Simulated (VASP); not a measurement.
**ZrBr: work function with revPBE**

Slab: ZrBr, a slab with vacuum.

```
Br Zr
1.0
     3.53121    0.00000    0.00000
     1.75347    3.06509    0.00000
     0.00000    0.00000   30.76719
Br Zr
4 4
Direct
  0.66496 0.66496 0.24377
  0.66235 0.66235 0.44207
  0.10740 0.10740 0.55793
  0.10479 0.10479 0.75623
  0.33086 0.33086 0.30501
  0.99645 0.99645 0.38083
  0.77330 0.77330 0.61917
  0.43889 0.43889 0.69499
```

* Program: VASP 6.6.1
* Task: work function
* Functional: revPBE
* Potentials or basis: VASP PAW PBE potentials, release 64 (Br, Zr_sv)
* Cutoff: 520 eV
* k mesh: 7 × 7 × 1
* Occupations: fermi-dirac, width 0.05 eV
* Spin: no spin polarisation
* Dipole correction: yes
* Further INCAR settings: ALGO = Normal; EDIFF = 1e-06

```
Largest force                   : 0.196 eV/Å
Band gap on the k mesh          : none (metal or under the smearing width)
Work function of the upper face : 3.42 eV
Work function of the lower face : 3.42 eV
```

Forces on the atoms (eV/Å):
```
Br  -0.003 -0.002 -0.196
Br   0.007  0.004  0.074
Br  -0.007 -0.004 -0.074
Br   0.003  0.002  0.196
Zr   0.001  0.000 -0.015
Zr   0.000  0.000  0.005
Zr   0.000  0.000 -0.005
Zr  -0.001  0.000  0.015
```

Levels at points of the mesh, in eV from the Fermi level:
| k point | band 35 | band 36 | band 37 | band 38 | band 39 | band 40 | band 41 | band 42 |
| --- | --- | --- | --- | --- | --- | --- | --- | --- |
| (0.00, 0.00, 0.00) | -1.89 | -1.71 | 0.06 | 0.07 | 0.12 | 0.12 | 0.63 | 0.65 |

Run time: 5.4 min on 1 thread of Intel(R) Xeon(R) Platinum 8488C (Sapphire Rapids) (shared host), peak memory 0.57 GiB.

Caveat: the PAW data sets were made with another functional, which shifts forces and pressure a little.
